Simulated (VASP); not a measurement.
# CdSnAs2 (P-4m2) in VASP: vibrations by perturbation theory with PBEsol

Aim: the vibrations by perturbation theory of CdSnAs2 with PBEsol.

All numbers are computed with VASP 6.6.1; they aren't measurements. Logs are shortened: lines on timing, memory, paths and dates and some standing lists are left out, and cuts for length are marked.

## Step 1: The cell of the first run

Symmetry: P-4m2, No. 115, tetragonal system. The conventional cell has a = 4.359 Å, b = 4.359 Å, c = 6.192 Å, α = 90.00°, β = 90.00°, γ = 90.00°. Cd (site symmetry -4m2) has 4 As at 2.67 Å within 3.5 Å. Sn (site symmetry -4m2) has 4 As at 2.68 Å within 3.5 Å. Within 3.5 Å of As (site symmetry 2mm) lie 2 Cd at 2.67 Å and 2 Sn at 2.68 Å.

## Step 2: Vibrations by perturbation theory, PBEsol

INCAR

```
  PREC = Accurate
  ENCUT = 500
  EDIFF = 1E-8
  ISMEAR = -1
  SIGMA = 0.05
  LREAL = False
  LASPH = True
  NELM = 120
  ALGO = Normal
  ISIF = 2
  LWAVE = False
  LCHARG = False
  GGA = PS
  IBRION = 8
  NSW = 1
  GGA_COMPAT = False
```

KPOINTS

```
regular mesh
0
Gamma
  4 4 4
```

POSCAR

```
CdSnAs2
1.0
    4.3585440000      0.0000000000      0.0000000000
    0.0000000000      4.3585440000      0.0000000000
    0.0000000000      0.0000000000      6.1924610000
Cd Sn As
1 1 2
Direct
    0.0000000000      0.0000000000      0.0000000000
    0.5000000000      0.5000000000      0.5000000000
    0.0000000000      0.5000000000      0.2482160000
    0.5000000000      0.0000000000      0.7517840000
```

Potentials or basis: VASP PAW PBE potentials, release 64 (Cd, Sn_d, As).

The run is started by

```console
$ cat potpaw_PBE.64/Cd/POTCAR potpaw_PBE.64/Sn_d/POTCAR potpaw_PBE.64/As/POTCAR > POTCAR
$ mpirun -np 1 vasp_std > vasp.out
```

OUTCAR:

```text
PREC = Accurate
   ENCUT = 500
   EDIFF = 1E-8
   ISMEAR = -1
   LREAL = False
   LASPH = True
   NELM = 120
   ISIF = 2
   GGA = PS
   IBRION = 8
   NSW = 1

 ion  position               nearest neighbor table
   1  0.000  0.000  0.000-   3 2.67   4 2.67   3 2.67   4 2.67
   2  0.500  0.500  0.500-   3 2.68   4 2.68   4 2.68   3 2.68
   3  0.000  0.500  0.248-   1 2.67   1 2.67   2 2.68   2 2.68
   4  0.500  0.000  0.752-   1 2.67   1 2.67   2 2.68   2 2.68

  LATTYP: Found a simple tetragonal cell.
 ALAT       =     4.3585440000
 C/A-ratio  =     1.4207636770

  Lattice vectors:

 A1 = (   4.3585440000,   0.0000000000,   0.0000000000)
 A2 = (   0.0000000000,   4.3585440000,   0.0000000000)
 A3 = (   0.0000000000,   0.0000000000,   6.1924610000)

Analysis of symmetry for initial positions (statically):
=====================================================================
 Subroutine PRICEL returns:
 Original cell was already a primitive cell.

 Routine SETGRP: Setting up the symmetry group for a
 simple tetragonal supercell.

 Subroutine GETGRP returns: Found  8 space group operations
 (whereof  8 operations were pure point group operations)
 out of a pool of 16 trial point group operations.

The static configuration has the point symmetry D_2d.

Analysis of symmetry for dynamics (positions and initial velocities):
=====================================================================
 Subroutine PRICEL returns:
 Original cell was already a primitive cell.

 Routine SETGRP: Setting up the symmetry group for a
 simple tetragonal supercell.

 Subroutine GETGRP returns: Found  8 space group operations
 (whereof  8 operations were pure point group operations)
 out of a pool of 16 trial point group operations.

The dynamic configuration has the point symmetry D_2d.

 Subroutine INISYM returns: Found  8 space group operations
 (whereof  8 operations are pure point group operations),
 and found     1 'primitive' translations

----------------------------------------------------------------------------------------

                                     Primitive cell

  volume of cell :     117.6376

  direct lattice vectors                    reciprocal lattice vectors
     4.358544000  0.000000000  0.000000000     0.229434417  0.000000000  0.000000000
     0.000000000  4.358544000  0.000000000     0.000000000  0.229434417  0.000000000
     0.000000000  0.000000000  6.192461000     0.000000000  0.000000000  0.161486685

  length of vectors
     4.358544000  4.358544000  6.192461000     0.229434417  0.229434417  0.161486685

  position of ions in fractional coordinates (direct lattice)
     0.000000000  0.000000000  0.000000000
     0.500000000  0.500000000  0.500000000
     0.000000000  0.500000000  0.248216000
     0.500000000  0.000000000  0.751784000

  ion indices of the primitive-cell ions
   primitive index   ion index
                 1           1
                 2           2
                 3           3
                 4           4

----------------------------------------------------------------------------------------

 KPOINTS: regular mesh

Automatic generation of k-mesh.
 Grid dimensions read from file:
 generate k-points for:    4    4    4

 Generating k-lattice:

  Cartesian coordinates                     Fractional coordinates (reciprocal lattice)
     0.057358604  0.000000000  0.000000000     0.250000000  0.000000000  0.000000000
     0.000000000  0.057358604  0.000000000     0.000000000  0.250000000  0.000000000
     0.000000000  0.000000000  0.040371671     0.000000000  0.000000000  0.250000000

  Length of vectors
     0.057358604  0.057358604  0.040371671

  Shift w.r.t. Gamma in fractional coordinates (k-lattice)
     0.000000000  0.000000000  0.000000000

 Subroutine IBZKPT returns following result:
 ===========================================

 Found     18 irreducible k-points:
[... 62 lines left out ...]
  Thomas-Fermi vector in A             =   2.239670
   LORBIT       =      0    0 simple, 1 ext, 2 COOP (PROOUT), +10 PAW based schemes
   GGA     = PS    functional components
   LHFCALC =     F    Hartree Fock is set to
   AEXX    =    0.0000 exact exchange contribution
   IVDW    =     0    specifies the selected vdW correction
   LEPSILON=     F    determine dielectric tensor
   LRPA    =     F    only Hartree local field effects (RPA)
 non-spin polarized calculation
  energy-cutoff  :      500.00
  volume of cell :      117.64
 maximum number of plane-waves:      3048
 NGX is ok and might be reduce to    32
   NGX = 15   NGY = 15   NGZ = 23

--------------------------------------- Ionic step        1  -------------------------------------------

 number of electron      35.9999989 magnetization

 Free energy of the ion-electron system (eV)
  ---------------------------------------------------
  ext. energy  EPLUGINS =         0.00000000
  ---------------------------------------------------
  free energy    TOTEN  =       -15.80709956 eV

  energy without entropy =      -15.80132935  energy(sigma->0) =      -15.80421446

 E-fermi :   2.8093     XC(G=0):  -9.0432

 val. band max:        2.7495843398   @ k =   0.2500   0.0000   0.0000
 cond. band min:       2.9204788882   @ k =   0.0000   0.0000   0.0000
 fundamental gap:      0.1708945485
 Fermi energy:         2.8093182513

 k-point     1 :       0.0000    0.0000    0.0000
  band No.  band energies     occupation
      1     -18.6952      2.00000
      2     -18.6952      2.00000
      3     -18.6930      2.00000
      4     -18.6776      2.00000
      5     -18.6358      2.00000
      6      -9.0121      2.00000
[... 439 lines left out ...]
     21       6.4988      0.00000
     22       7.8189      0.00000

------------------------ aborting loop because EDIFF is reached ----------------------------------------

  FORCE on cell =-STRESS in cart. coord.  units (eV):
  Direction    XX          YY          ZZ          XY          YZ          ZX
  --------------------------------------------------------------------------------------
  -------------------------------------------------------------------------------------
  Total       -1.5027711     -1.5027711     -1.5996565      0.0000000      0.0000000      0.0000000
  in kB      -20.4671445    -20.4671445    -21.7866863      0.0000000      0.0000000      0.0000000
  external PRESSURE =     -20.9069918 kB  Pullay stress =       0.0000000 kB

 VOLUME and BASIS-vectors are now :
 -----------------------------------------------------------------------------
  energy-cutoff  :      500.00
  volume of cell :      117.64
      direct lattice vectors                 reciprocal lattice vectors
     4.358544000  0.000000000  0.000000000     0.229434417  0.000000000  0.000000000
     0.000000000  4.358544000  0.000000000     0.000000000  0.229434417  0.000000000
     0.000000000  0.000000000  6.192461000     0.000000000  0.000000000  0.161486685

 POSITION                                       TOTAL-FORCE (eV/Angst)
 -----------------------------------------------------------------------------------
      0.00000      0.00000      0.00000        -0.000000      0.000000      0.000000
      2.17927      2.17927      3.09623         0.000000     -0.000000      0.000000
      0.00000      2.17927      1.53707        -0.000000      0.000000     -0.117764
      2.17927      0.00000      4.65539        -0.000000      0.000000      0.117764
 -----------------------------------------------------------------------------------
    total drift:                                0.000000      0.000000     -0.000000

  FREE ENERGIE OF THE ION-ELECTRON SYSTEM (eV)
  ---------------------------------------------------
  free  energy   TOTEN  =       -15.8070995649 eV

  energy  without entropy=      -15.8013293546  energy(sigma->0) =      -15.80421446

[... ionic steps 2 to 9 ...]

--------------------------------------- Ionic step       10  -------------------------------------------

------------------------ aborting loop because EDIFF is reached ----------------------------------------

--------------------------------------- Ionic step       11  -------------------------------------------

------------------------ aborting loop because EDIFF is reached ----------------------------------------

--------------------------------------- Ionic step       12  -------------------------------------------

 Free energy of the ion-electron system (eV)
  ---------------------------------------------------
  ---------------------------------------------------
  free energy    TOTEN  =        -0.05082746 eV

  energy without entropy =       -0.05082581

------------------------ aborting loop because EDIFF is reached ----------------------------------------

 INTERNAL STRAIN TENSOR  FOR ION    3  DIRECTION 3   (eV/Angst):
 -----------------------------------------------------------------------------
     6.75194  0.00000  0.00000
     0.00000 -6.82394  0.00000
     0.00000  0.00000  3.14633

 INTERNAL STRAIN TENSOR FOR ION    4 for displacements in x,y,z  (eV/Angst):
          X           Y           Z          XY          YZ          ZX
  --------------------------------------------------------------------------------
  x     0.00000     0.00000     0.00000     0.00000     0.00000     5.20060
  y     0.00000     0.00000     0.00000     0.00000    -5.95236     0.00000
  z     6.82394    -6.75194    -3.14633     0.00000     0.00000     0.00000

 SECOND DERIVATIVES (NOT SYMMETRIZED)
 ------------------------------------
               1X          1Y          1Z          2X          2Y          2Z          3X          3Y          3Z          4X          4Y          4Z
  1X    -4.560966    0.000000    0.000000   -0.355635    0.000000    0.000000   -0.010867    0.000000    0.000000    4.927468    0.000000    0.000000
  1Y     0.000000   -4.560966    0.000000    0.000000   -0.355635    0.000000    0.000000    4.927468    0.000000    0.000000   -0.010867    0.000000
  1Z     0.000000    0.000000   -4.763171    0.000000    0.000000    1.461785    0.000000    0.000000    1.650693    0.000000    0.000000    1.650693
  2X    -0.341531    0.000000    0.000000   -6.099939    0.000000    0.000000    5.908892    0.000000    0.000000    0.532578    0.000000    0.000000
  2Y     0.000000   -0.341531    0.000000    0.000000   -6.099939    0.000000    0.000000    0.532578    0.000000    0.000000    5.908892    0.000000
  2Z     0.000000    0.000000    1.495491    0.000000    0.000000  -10.735389    0.000000    0.000000    4.619949    0.000000    0.000000    4.619949
  3X     0.013507    0.000000    0.000000    5.900117    0.000000    0.000000   -6.604844    0.000000    0.000000    0.691221    0.000000    0.000000
  3Y     0.000000    4.947008    0.000000    0.000000    0.533149    0.000000    0.000000   -6.171175    0.000000    0.000000    0.691018    0.000000
  3Z     0.000000    0.000000    1.670773    0.000000    0.000000    4.606365    0.000000    0.000000   -7.513837    0.000000    0.000000    1.236700
  4X     4.947008    0.000000    0.000000    0.533149    0.000000    0.000000    0.691018    0.000000    0.000000   -6.171175    0.000000    0.000000
  4Y     0.000000    0.013507    0.000000    0.000000    5.900117    0.000000    0.000000    0.691221    0.000000    0.000000   -6.604844    0.000000
  4Z     0.000000    0.000000    1.670773    0.000000    0.000000    4.606365    0.000000    0.000000    1.236700    0.000000    0.000000   -7.513837

 Eigenvectors and eigenvalues of the dynamical matrix
 ----------------------------------------------------

   1 f  =    6.194612 THz    38.921894 2PiTHz  206.630009 cm-1    25.618844 meV
             X         Y         Z           dx          dy          dz
      0.000000  0.000000  0.000000     0.000000    0.000000    0.076562
      2.179272  2.179272  3.096230    -0.000000   -0.000000    0.711294
      0.000000  2.179272  1.537068     0.000000   -0.000000   -0.494064
      2.179272  0.000000  4.655393    -0.000000    0.000000   -0.494064
[... 71 lines left out ...]
  12 f/i=    0.021696 THz     0.136320 2PiTHz    0.723701 cm-1     0.089727 meV
             X         Y         Z           dx          dy          dz
      0.000000  0.000000  0.000000    -0.477555   -0.279758    0.000000
      2.179272  2.179272  3.096230    -0.474005   -0.277678    0.000000
      0.000000  2.179272  1.537068    -0.377169   -0.226512    0.000000
      2.179272  0.000000  4.655393    -0.386664   -0.220950    0.000000

--------------------------------------------------------------------------------------------------------

 ELASTIC MODULI CONTR FROM IONIC RELAXATION (kBar)
 Direction    XX          YY          ZZ          XY          YZ          ZX
 --------------------------------------------------------------------------------
 XX        -224.1501    224.1421      0.3526      0.0000      0.0000     -0.0000
 YY         224.1421   -224.1501      0.3526      0.0000     -0.0000      0.0000
 ZZ           0.3526      0.3526    -30.8155      0.0000      0.0000     -0.0000
 XY           0.0000      0.0000      0.0000      0.0000      0.0000      0.0000
 YZ           0.0000     -0.0000      0.0000      0.0000   -144.1499     -0.0000
 ZX          -0.0000      0.0000     -0.0000      0.0000     -0.0000   -164.5609
 --------------------------------------------------------------------------------
```

Run time: 16 min. Hardware: 1 thread of Oxide Virtual Turin-like, shared host; peak memory 0.47 GiB.

What came out:

```
Highest phonon frequency at Γ : 207 cm⁻¹
```

Phonon frequencies in cm⁻¹ (negative: imaginary):
| q point | frequencies |
| --- | --- |
| (0.000, 0.000, 0.000) | -1 -1 0 45 45 127 178 180 180 192 192 207 |

Caveat: the k points lie up to 0.36 Å⁻¹ apart; the cell stands under pressure or tension, which shifts response properties; the PAW data sets were made with another functional, which shifts forces and pressure a little; spin-orbit coupling is left out, which moves the levels of the heavy elements.
